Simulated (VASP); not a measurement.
System: BaHfO3, space group P4mm.

It takes space group P4mm (No. 99, tetragonal). Conventional cell: a = 4.170 Å, b = 4.170 Å, c = 4.170 Å, α = 90.00°, β = 90.00°, γ = 90.00°. Hf has 6 O at 2.08 to 2.09 Å nearest. Ba has 12 O at 2.94 to 2.96 Å nearest. Nearest to O lie 2 Hf at 2.08 Å and 4 Ba at 2.94 to 2.96 Å. Nearest to O lie 2 Hf at 2.08 to 2.09 Å and 4 Ba at 2.95 Å. Farther neighbours and most contacts between anions are not listed.

```xyz
5
Lattice="4.1696 0.0000 0.0000 0.0000 4.1696 0.0000 0.0000 0.0000 4.1704" Properties=species:S:1:pos:R:3 pbc="T T T"
Hf    0.0000    0.0000    2.0763
Ba    2.0848    2.0848    4.1555
O     0.0000    2.0848    2.0806
O     2.0848    0.0000    2.0806
O     0.0000    0.0000    4.1618
```

Computed with VASP 6.6.1: PBE; plane waves and PAW (Hf_pv, Ba_sv, O). Run with PAW datasets (Hf_pv, Ba_sv, O), PAW release PBE 64, 8×8×8 k-mesh, ENCUT 520 eV, ISMEAR 0, SIGMA 0.01 eV.

Question: What does the calculation give for the Born effective charge?

Neutrality makes the Born charges add up to zero. The most electronegative element, O, alone carries negative charge. Symmetry leaves 4 kinds of site among the 5 atoms, and equivalent atoms share their principal values. Mean Born effective charge: Hf1 5.81, Ba2 2.75, O3 -2.85 e.

Born effective charge (e), principal values of the symmetric part by kind of site:

```
atom  atoms with these values    low  middle   high   mean
 Hf1                        1   5.81    5.81   5.81   5.81
 Ba2                        1   2.75    2.75   2.75   2.75
  O3                        3  -4.54   -2.01  -2.01  -2.85
```

In full for O3:

```
-2.01  0.00  0.00
 0.00 -4.54  0.00
 0.00  0.00 -2.01
```

The run (VASP, dielectric response, PBE, BaHfO3, 5 atoms, k-mesh 8×8×8, cutoff 520 eV) took 4.7 min on 2 MPI ranks of Intel Xeon 6975P-C (Granite Rapids), shared host.

[Lines on the potential files, build, host, timing and source positions are cut from VASP's logs without a mark.]

[Logs are printed without paths, hosts, clocks, repeated set-up lines and the standing remarks that a program may print on its own settings, such as how far it seeks lower states.]

[Hosts, paths, dates, database ids (printed as entryN), source tags and the programs' standing remarks are cut or masked in the printed files.]
